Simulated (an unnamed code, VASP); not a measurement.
# Te2Au in two plane-wave programs, part 2 of 2

Wanted: the spread between two codes on one cell, functional and k mesh.

VASP 6.6.1 and the unnamed code.

So far: The structure; VASP: band structure, PBEsol, spin-orbit coupling.

## (3) the unnamed code: band structure, PBEsol, spin-orbit coupling

Level of this step: the unnamed code beside VASP: Kohn-Sham DFT, plane waves, PBEsol, spin-orbit coupling (unnamed code).

The unnamed code runs on its fully relativistic PAW (standard-fr) files.

The same cell, functional, mesh and smearing now go to the unnamed code, which takes its cutoff from its data sets.

Input file input.yaml:

```yaml
crystal:
  lattice:
    - [3.59735, -2.2073, 0.0]
    - [3.59735, 2.2073, 0.0]
    - [-0.0033627501, 0.0, 5.0702988849]
  atoms:
    - { symbol: Te, position: [0.68935, 0.68935, 0.28833] }
    - { symbol: Te, position: [0.31065, 0.31065, 0.71167] }
    - { symbol: Au, position: [0.0, 0.0, 0.0] }
hamiltonian:
  xc: pbesol
  pseudopotentials: { kind: paw_fr }
magnetization:
  noncollinear: true
  spin_orbit: true
kpoints:
  mp_grid: { grid: [7, 7, 5] }
  band_path:
    path:
      - [0.0, 0.0, 0.0]
      - [0.19998, 0.19998, -0.36468]
      - [0.4333, 0.4333, -0.79015]
      - [0.41719, 0.41719, -0.99388]
      - [0.22407, 0.22407, -1.18561]
      - [0.08613, 0.08613, -1.32256]
      - [0.27927, 0.27927, -0.9387]
      - [0.47241, 0.47241, -0.55484]
      - [0.54159, 0.45841, -0.5]
      - [0.61437, 0.38563, -0.5]
      - [0.3211, -0.3211, 0.5]
      - [0.16055, -0.16055, 0.5]
      - [0.0, 0.0, 0.5]
      - [0.3046, 0.3046, 0.49972]
      - [0.73103, 0.73103, 0.49932]
      - [0.9138, 0.9138, 0.4756]
      - [0.91384, 0.91384, 0.39319]
      - [0.91387, 0.91387, 0.32256]
      - [0.25174, -0.74826, -0.3348]
      - [0.44486, -0.55514, -0.14307]
      - [0.50003, -0.49997, -0.07063]
      - [0.50001, -0.49999, -0.02943]
      - [0.5, -0.5, 0.0]
      - [0.26667, -0.26667, 0.0]
      - [0.03333, -0.03333, 0.0]
      - [0.13333, 0.0, -0.13333]
      - [0.36667, 0.0, -0.36667]
      - [0.46667, 0.0, 0.0]
      - [0.23333, 0.0, 0.0]
      - [0.0, 0.0, 0.0]
    npoints: 1
scf:
  occupations: { method: fermi_dirac, width: 0.05 }
  n_extra_bands: 14
output:
  forces: true
  stress: true
  eigenvalues: true
```

On the command line:

```sh
$ dft run input.yaml --threads 2 --pin off --max-ram 4608MiB --backend cpu --events-out ev --progress --plain --runs-dir out
```

Numbers of over 12 decimals in the logs are rounded to 6 here.

Output:

```text
scf.n_extra_bands = 14 over 51 filled bands (N_el = 51.0): the run solves 65 bands
Engine: dft, aarch64-unknown-linux-gnu
Pseudopotentials: kind: paw_fr
Pseudopotential: Te, paw_fr, valence charge 16, recommended cutoff 420 eV (normal), Te.paw#standard-fr
Pseudopotential: Au, paw_fr, valence charge 19, recommended cutoff 420 eV (normal), Au.paw#standard-fr
Functional definition: PBEsol
  exchange = pbesol_x
  correlation = pbesol_c
non-collinear run that drives no moment, with spin-orbit: no starting moment large enough to seed its density (crystal.atoms[].spin), no starting occupations that ask for one, no magnetisation constraint and no magnetic field, so the semilocal B_xc is pinned to zero
Crystal: 3 atoms, lattice volume = 80.521 Å³
Basis set: ecut = 420 eV, 1559 PW (Γ), exchange–correlation on 60×60×72 points (8 copies of the dense FFT grid, shifted against one another)
Bands: 65, of which v1, the nominal top of the filled ones, is band 51 counted from 1 (50 counted from 0)
Symmetry: 4 space group operations + 4 with time reversal
Magnetic group: BNS 12.59 (UNI 66), of the structure as read, at distance tolerance 4.3e-5 Å
k-points: 72 of 245
Projection manifold: j_resolved (fully-relativistic pseudo-atomic orbitals)
Non-local potential: Te, projectors of the file, l = 0: 2, l = 1: 4, l = 2: 4, l = 3: 4
Non-local potential: Au, projectors of the file, l = 0: 3, l = 1: 4, l = 2: 4, l = 3: 2
PAW form: soft (Blöchl's): semilocal exchange-correlation on the pseudo side does not see the compensation charge
PAW frozen core: Te, regenerated for the run's functional, and the local potential with it (the file was generated under x = pbe(κ = 0.804, μ = 0.219515), c = pbe(β = 0.066725))
PAW frozen core: Au, regenerated for the run's functional, and the local potential with it (the file was generated under x = pbe(κ = 0.804, μ = 0.219515), c = pbe(β = 0.066725))
PAW one-centre angular grid: Te, 590 points (default); XC on 64 Gauss nodes
PAW one-centre angular grid: Au, 590 points (default); XC on 64 Gauss nodes
Initial density: superposition of atomic densities (chi_scale 0.1, normalization cell, long waves kept (reshape's long-wave potential 0.01 eV rms))
Initial wavefunctions: pseudopotential atomic-orbital guess
Functional: x = pbesol(κ = 0.804, μ = 0.123457), c = pbesol(β = 0.046)
SCF iter   1: F=—  HF=-26856.058751 eV  |F-HF|=—  |Δ(HF+E_count)|=         —  Δρ=1.22e-1  dr2=2.29e1  dr2_m=0.00e0 (ungated)  ethr=3.10e-3  |M|=0.00e0 ∫|m|=0.00e0 μB  |m|>n=0.0e0 m-floor=0.0e0 τ_xc=0.0e0  β_m=0.30  ⟨swp⟩=8.5  Hψ=23966  notcnv=0  defer=128
preconditioner: auto → Kerker (q_TF=auto, 2.528 Å⁻¹)  [metal: Δε(μ)=0.036 eV  Ē_g=9.320 eV  σ=0.050 eV  W_gap=0.18  n_scr=22 (ndim 8)  ℏωp=19.8 eV  f_vac=0.004  D(μ)=1.96/eV (n_scr^D=16)]
spin=Noncollinear: Kerker preconditioning applied to the charge; magnetization (m_x, m_y, m_z) channels mix plain (no charge-response kernel on spin).
SCF iter   2: F=—  HF=-26853.001637 eV  |F-HF|=—  |Δ(HF+E_count)|=    3.06e0  Δρ=4.41e-2  dr2=3.31e0  dr2_m=0.00e0 (ungated)  ethr=3.10e-3  |M|=0.00e0 ∫|m|=0.00e0 μB  |m|>n=0.0e0 m-floor=0.0e0 τ_xc=0.0e0  β_m=0.38  ⟨swp⟩=3.0  Hψ=9992  notcnv=0  defer=424
SCF iter   3: F=—  HF=-26852.441461 eV  |F-HF|=—  |Δ(HF+E_count)|=   5.60e-1  Δρ=1.34e-2  dr2=2.41e-1  dr2_m=0.00e0 (ungated)  ethr=3.10e-3  |M|=0.00e0 ∫|m|=0.00e0 μB  |m|>n=0.0e0 m-floor=0.0e0 τ_xc=0.0e0  β_m=0.69  ⟨swp⟩=3.0  Hψ=6986  notcnv=0  defer=438
SCF iter   4: F=—  HF=-26852.432759 eV  |F-HF|=—  |Δ(HF+E_count)|=   8.70e-3  Δρ=8.75e-3  dr2=1.03e-1  dr2_m=0.00e0 (ungated)  ethr=4.72e-4  |M|=0.00e0 ∫|m|=0.00e0 μB  |m|>n=0.0e0 m-floor=0.0e0 τ_xc=0.0e0  β_m=0.77  ⟨swp⟩=3.0  Hψ=9238  notcnv=0  defer=442
SCF iter   5: F=—  HF=-26852.411141 eV  |F-HF|=—  |Δ(HF+E_count)|=   2.16e-2  Δρ=3.36e-3  dr2=1.52e-2  dr2_m=0.00e0 (ungated)  ethr=2.03e-4  |M|=0.00e0 ∫|m|=0.00e0 μB  |m|>n=0.0e0 m-floor=0.0e0 τ_xc=0.0e0  β_m=0.89  ⟨swp⟩=2.0  Hψ=5781  notcnv=0  defer=448
SCF iter   6: F=—  HF=-26852.408017 eV  |F-HF|=—  |Δ(HF+E_count)|=   3.12e-3  Δρ=3.77e-4  dr2=2.48e-4  dr2_m=0.00e0 (ungated)  ethr=2.98e-5  |M|=0.00e0 ∫|m|=0.00e0 μB  |m|>n=0.0e0 m-floor=0.0e0 τ_xc=0.0e0  β_m=0.91  ⟨swp⟩=2.0  Hψ=5569  notcnv=0  defer=448
SCF iter   7: F=—  HF=-26852.407972 eV  |F-HF|=—  |Δ(HF+E_count)|=   4.53e-5  Δρ=1.63e-4  dr2=5.13e-5  dr2_m=0.00e0 (ungated)  ethr=4.87e-7  |M|=0.00e0 ∫|m|=0.00e0 μB  |m|>n=0.0e0 m-floor=0.0e0 τ_xc=0.0e0  β_m=0.95  ⟨swp⟩=2.5  Hψ=7360  notcnv=0  defer=448
SCF iter   8: F=—  HF=-26852.407963 eV  |F-HF|=—  |Δ(HF+E_count)|=   9.04e-6  Δρ=6.48e-5  dr2=8.42e-6  dr2_m=0.00e0 (ungated)  ethr=1.01e-7  |M|=0.00e0 ∫|m|=0.00e0 μB  |m|>n=0.0e0 m-floor=0.0e0 τ_xc=0.0e0  β_m=0.97  ⟨swp⟩=2.0  Hψ=4821  notcnv=0  defer=448
SCF iter   9: F=—  HF=-26852.407962 eV  |F-HF|=—  |Δ(HF+E_count)|=   7.61e-7  Δρ=1.67e-5  dr2=3.51e-7  dr2_m=0.00e0 (ungated)  ethr=1.65e-8  |M|=0.00e0 ∫|m|=0.00e0 μB  |m|>n=0.0e0 m-floor=0.0e0 τ_xc=0.0e0  β_m=0.99  ⟨swp⟩=2.0  Hψ=5325  notcnv=0  defer=448
SCF iter  10: F=-26852.407962 eV  HF=-26852.407962 eV  |F-HF|=1.38e-10  |Δ(HF+E_count)|=   2.42e-8  Δρ=5.21e-6  dr2=3.66e-8  dr2_m=0.00e0 (ungated)  ethr=1.96e-10  |M|=0.00e0 ∫|m|=0.00e0 μB  |m|>n=0.0e0 m-floor=0.0e0 τ_xc=0.0e0  ⟨swp⟩=13.1  Hψ=23883  notcnv=0
SCF 1 converged in 10 iterations: F = -26852.407962 eV  dr2 = 3.66e-8
  greatest PAW one-centre occupation: 1.001 electrons in one spin orbital (limit 2), on the Au atom at site 2 (counted from 0), in its partial waves of l = 0
NSCF: frozen V_eff on 30 k-points
SCF converged after 10 iterations
Magnetization: |M| = 0.0000 μB,  M = (+0.0000, +0.0000, +0.0000) μB
Absolute magnetization: 0.0000 μB (∫|m|)
  site 0: m = (+0.0000, +0.0000, +0.0000) μB, |m| = 0.0000 μB  (R = 1.10 Å)
  site 1: m = (+0.0000, +0.0000, +0.0000) μB, |m| = 0.0000 μB  (R = 1.10 Å)
  site 2: m = (+0.0000, +0.0000, +0.0000) μB, |m| = 0.0000 μB  (R = 1.10 Å)
Free energy (F): -26852.407962 eV
Harris-Foulkes:  -26852.407962 eV  (|F-HF|=1.38e-10)
Internal energy: -26852.395970 eV  (E = F + TS)
E sigma→0 (E₀):  -26852.401966 eV
Entropy (-TS):   -0.011992 eV (-3.997 meV/atom)
Fermi energy:    11.918151 eV
--- Per-component energies (eV) ---
  E_band       = -819.781087
  E_kinetic    = 965.819529
  E_local      = -4722.166048  (includes V_loc(G=0)·N_el)
  E_nonlocal   = -552.125317
  E_hartree    = 2544.920868
  E_xc         = -473.982104
  E_vxc        = -483.638203  (∫ρ·V_xc dr)
  E_paw        = -18767.464232  (= ΣΔE_a)
  E_vpaw       = -1117.515082  (= ΣTr[D̂ρ^β])
  E_aug_tail   = 0.000949  (compensation charges beyond the density's cutoff)
  E_ewald      = -5848.471418
  E_core_change = 1.071803  (= ΣΔE_core)
  E_smearing   = -0.011992  (= −TS)
  E_closure    = 0.000000  (closes the sum)
  Σ components = -26852.407962   (vs F -26852.407962, Δ=0.00e0)
--- Forces (eV/Å), atoms counted from 1 ---
  atom   1  Te    -0.10823269    -0.00000000     0.00795431
  atom   2  Te     0.10823269     0.00000000    -0.00795431
  atom   3  Au    -0.00000000     0.00000000     0.00000000
  max |Σ_I F_I| component: 1.73e-18 eV/Å
--- Stress (GPa, compression-positive) ---
       -1.068138      -0.000000      -0.916465
       -0.000000      -4.446456      -0.000000
       -0.916465      -0.000000      -1.854662
  P = ⅓ Tr σ = -2.4564 GPa (-24.564 kbar)
--- Band table (eV; the first three rows and the last of 72) ---
  k-point 0: bands = [... 47 lower, 10.9241, 11.9647, 11.9647, 11.9750, 11.9750, 12.8612, 12.8612, 14.5631, ... 10 higher]
  k-point 1: bands = [... 47 lower, 10.8419, 11.8038, 11.8038, 12.3359, 12.3359, 12.6636, 12.6636, 14.4588, ... 10 higher]
  k-point 2: bands = [... 47 lower, 10.4812, 10.7813, 10.7813, 12.7611, 12.7611, 13.1698, 13.1698, 15.2663, ... 10 higher]
  k-point 71: bands = [... 47 lower, 8.8376, 9.7006, 9.7006, 11.7399, 11.7399, 13.0982, 13.0982, 15.9868, ... 10 higher]
```

Run time: 88 s. Hardware: 2 threads of Arm Neoverse V1, shared host; peak memory 0.96 GiB.

## (4) Side by side

Known differences besides the potentials themselves: spin-orbit coupling enters by fully relativistic files in the unnamed code and inside the spheres in VASP; the data sets hold 51 valence electrons in the unnamed code (fully relativistic PAW (standard-fr) files) and 23 in VASP; the cutoff is 420 eV in the unnamed code and 400 eV in VASP; the unnamed code makes its cores anew for this functional, VASP keeps those of its PBE data sets. Total energies have different zeros and are not compared.

Both answers:

```csv
quantity,unnamed code,VASP,difference
pressure (GPa),-2.46,-2.44,-0.01
```

Forces (eV/Å; atoms numbered as in POSCAR):

```csv
atom,"unnamed code x, y, z","VASP x, y, z"
Te1,"-0.108, 0.000, 0.008","-0.111, 0.000, 0.026"
Te2,"0.108, 0.000, -0.008","0.111, 0.000, -0.026"
Au3,"0.000, 0.000, 0.000","0.000, 0.000, 0.000"
```

The forces differ by 8.5 meV/Å r.m.s., which is 15.7 % of the r.m.s. force of 0.05 eV/Å (both taken over all components). Levels from 3 eV below to 2 eV above the Fermi level differ by 9 meV r.m.s. and 30 meV at most; each VASP level is matched to the nearest of the unnamed code, which flatters the figure a little. The unnamed code's pressure holds a Pulay correction of 0.03 GPa; VASP's holds none.

## (5) VASP: single point, PBEsol, spin-orbit coupling

A single point gives forces, pressure and levels at one fixed geometry, so differences don't come from the geometry; what else differs is listed under the comparison.

Input file INCAR:

```
SYSTEM = Te2Au
PREC = Accurate
ENCUT = 400
EDIFF = 1E-06
NELM = 100
ISMEAR = -5
SIGMA = 0.05
LREAL = .FALSE.
ALGO = Normal
GGA = PS
LNONCOLLINEAR = .TRUE.
MAGMOM = 0 0 0 0 0 0 0 0 0
NBANDS = 34
GGA_COMPAT = .FALSE.
LASPH = .TRUE.
LSORBIT = .TRUE.
LMAXMIX = 4
LORBIT = 11
LWAVE = .FALSE.
LCHARG = .FALSE.
KPAR = 4
NEDOS = 2001
```

Input file POSCAR:

```
Te2Au
1.0
    3.5973500000     -2.2073000000      0.0000000000
    3.5973500000      2.2073000000      0.0000000000
   -0.0033627501      0.0000000000      5.0702988849
Te Au
2 1
Direct
    0.6893500000      0.6893500000      0.2883300000
    0.3106500000      0.3106500000      0.7116700000
    0.0000000000      0.0000000000      0.0000000000
```

Input file KPOINTS:

```
Automatic mesh
0
Gamma
7 7 5
0 0 0
```

Potentials, in the order of the species: Te and Au (PBE family, release 64).

On the command line:

```sh
$ mpirun -np 4 vasp_ncl
```

Output:

```text
[banner, memory and clock lines left out]
running    4 mpi-ranks, on    1 nodes
[...]
[... a notice as in an earlier step ...]

 LDA part: xc-table for (Slater+PW92), standard interpolation
 POSCAR, INCAR and KPOINTS ok, starting setup
[...]
entering main loop
       N       E                     dE             d eps       ncg     rms          rms(c)
DAV:   1     0.999629148790E+02    0.99963E+02   -0.81348E+03  4920   0.934E+02
DAV:   2    -0.673712820708E+01   -0.10670E+03   -0.10070E+03  5844   0.194E+02
DAV:   3    -0.122688470533E+02   -0.55317E+01   -0.54173E+01  5866   0.424E+01
DAV:   4    -0.123574655834E+02   -0.88619E-01   -0.88773E-01  5858   0.603E+00
[...]
DAV:  15    -0.117046508596E+02   -0.10264E-05   -0.32649E-05  3044   0.823E-03    0.134E-02
DAV:  16    -0.117046519595E+02   -0.11000E-05   -0.29105E-07  2556   0.512E-03    0.124E-02
DAV:  17    -0.117046524896E+02   -0.53008E-06   -0.11433E-07  2522   0.247E-03
   1 F= -.11704652E+02 E0= -.11704652E+02  d E =0.000000E+00  mag=    -0.0000    -0.0000    -0.0000
|                                                                             |
|           W    W    AA    RRRRR   N    N  II  N    N   GGGG   !!!           |
|           W    W   A  A   R    R  NN   N  II  NN   N  G    G  !!!           |
|           W    W  A    A  R    R  N N  N  II  N N  N  G       !!!           |
|           W WW W  AAAAAA  RRRRR   N  N N  II  N  N N  G  GGG   !            |
|           WW  WW  A    A  R   R   N   NN  II  N   NN  G    G                |
|           W    W  A    A  R    R  N    N  II  N    N   GGGG   !!!           |
|                                                                             |
|     Tetrahedron method does not include variations of the Fermi             |
|     occupations, so forces and stress will be inaccurate. We suggest        |
|     using a different smearing scheme ISMEAR = 1 or 2 for metals in         |
|     relaxations.                                                            |
|                                                                             |
```

From OUTCAR (step 5):

```text
  Total       -0.5265857     -2.2320519     -1.0654239      0.0000000      0.0000000     -0.5173714
  in kB      -10.4778456    -44.4127089    -21.1994897      0.0000000      0.0000000    -10.2945022
  external PRESSURE =     -25.3633481 kB  Pullay stress =       0.0000000 kB

 POSITION                                       TOTAL-FORCE (eV/Angst)
 -----------------------------------------------------------------------------------
      4.95870      0.00000      1.46192        -0.113429      0.000000      0.022060
      2.23264      0.00000      3.60838         0.113429      0.000000     -0.022060
      0.00000      0.00000      0.00000        -0.000000      0.000000      0.000000
 -----------------------------------------------------------------------------------
    total drift:                                0.000000      0.000000     -0.000000

  FREE ENERGIE OF THE ION-ELECTRON SYSTEM (eV)
  ---------------------------------------------------
  free  energy   TOTEN  =       -11.7046524896 eV

  energy  without entropy=      -11.7046524896  energy(sigma->0) =      -11.70465249

 magnetization (y)
# of ion       s       p       d       tot
------------------------------------------
    1        0.000   0.000   0.000   0.000
    2        0.000   0.000   0.000   0.000
    3       -0.000   0.000  -0.000  -0.000
--------------------------------------------------
tot         -0.000   0.000  -0.000   0.000

[... 4 parts as in an earlier step ...]

[... 1 further part left out ...]
[key lines of the parts left out:]
E-fermi :   7.2287
```

At this level the cell is under a tension of 2.5 GPa, so at these settings it is away from equilibrium. With tetrahedra the forces and stress of a metal are not exact derivatives of the energy.

## (6) the unnamed code: single point, PBEsol, spin-orbit coupling

The same cell, functional, mesh and smearing now go to the unnamed code, which takes its cutoff from its data sets.

input.yaml, the sections that differ from step 3:

```yaml
kpoints:
  mp_grid: { grid: [7, 7, 5] }
scf:
  occupations: { method: tetrahedron }
output:
  forces: true
  stress: true
# crystal, hamiltonian, magnetization: as in step 3
```

On the command line:

```sh
$ dft run input.yaml --threads 2 --pin off --max-ram 4608MiB --backend cpu --events-out ev --progress --plain --runs-dir out
```

Output:

```text
Warning: output.forces, output.stress, relax.cell or npt_langevin: where a Kohn–Sham band that disperses or a degenerate level is filled in part under the method tetrahedron, the forces or the stress that this run publishes need not agree with its energy (scf.occupations.method in the input reference, under Limitations); prefer a smearing scheme for the forces or the stress
[...]
k-point 1: bands = [... 47 lower, 10.8419, 11.8040, 11.8040, 12.3353, 12.3353, 12.6631, 12.6631, 14.4583, ... 7 higher]
  k-point 2: bands = [... 47 lower, 10.4812, 10.7814, 10.7814, 12.7603, 12.7603, 13.1689, 13.1689, 15.2657, ... 7 higher]
  k-point 71: bands = [... 47 lower, 8.8363, 9.6995, 9.6995, 11.7391, 11.7391, 13.0974, 13.0974, 15.9875, ... 7 higher]
[key lines of the parts left out:]
SCF converged after 10 iterations
Magnetization: |M| = 0.0000 μB,  M = (+0.0000, +0.0000, +0.0000) μB
Free energy (F): -26852.406982 eV
Fermi energy:    11.969994 eV
P = ⅓ Tr σ = -2.5114 GPa (-25.114 kbar)
```

Elapsed: 37 s, on 2 threads; peak memory 0.86 GiB; 73 s of CPU time.

The run ends at a pressure of -2.51 GPa, with forces up to 0.12 eV/Å.

## (7) Side by side

Both answers:

```csv
quantity,unnamed code,VASP,difference
pressure (GPa),-2.51,-2.54,+0.02
```

Forces (eV/Å; atoms numbered as in POSCAR):

```csv
atom,"unnamed code x, y, z","VASP x, y, z"
Te1,"-0.117, 0.000, 0.020","-0.113, 0.000, 0.022"
Te2,"0.117, 0.000, -0.020","0.113, 0.000, -0.022"
Au3,"0.000, 0.000, 0.000","0.000, 0.000, 0.000"
```

The forces differ by 1.7 meV/Å r.m.s., which is 3.2 % of the r.m.s. force of 0.05 eV/Å (both taken over all components). The unnamed code's pressure holds a Pulay correction of 0.03 GPa; VASP's holds none.

## (8) What came out

```
r.m.s. difference of levels near the Fermi level (band structure, PBEsol, spin-orbit coupling) : 9.0 meV
r.m.s. force difference (band structure, PBEsol, spin-orbit coupling)                          : 8.5 meV/Å
r.m.s. force difference (single point, PBEsol, spin-orbit coupling)                            : 1.7 meV/Å
```

**Reading.** The r.m.s. force difference is 8.5 meV/Å (band structure, PBEsol, spin-orbit coupling), within the 12 meV/Å picked in this series as the mark of a large difference. 3 further runs of this series are not shown here. Such differences can come from data sets, numerical settings and the points named under the comparisons, not from the functional's error against experiment.

[Lines on the potential files, build, host, timing and source positions are cut from VASP's logs without a mark.]

[Logs are printed without paths, hosts, clocks, repeated set-up lines and the standing remarks that a program may print on its own settings, such as how far it seeks lower states.]

[Hosts, paths, dates, database ids (printed as entryN), source tags and the programs' standing remarks are cut or masked in the printed files.]
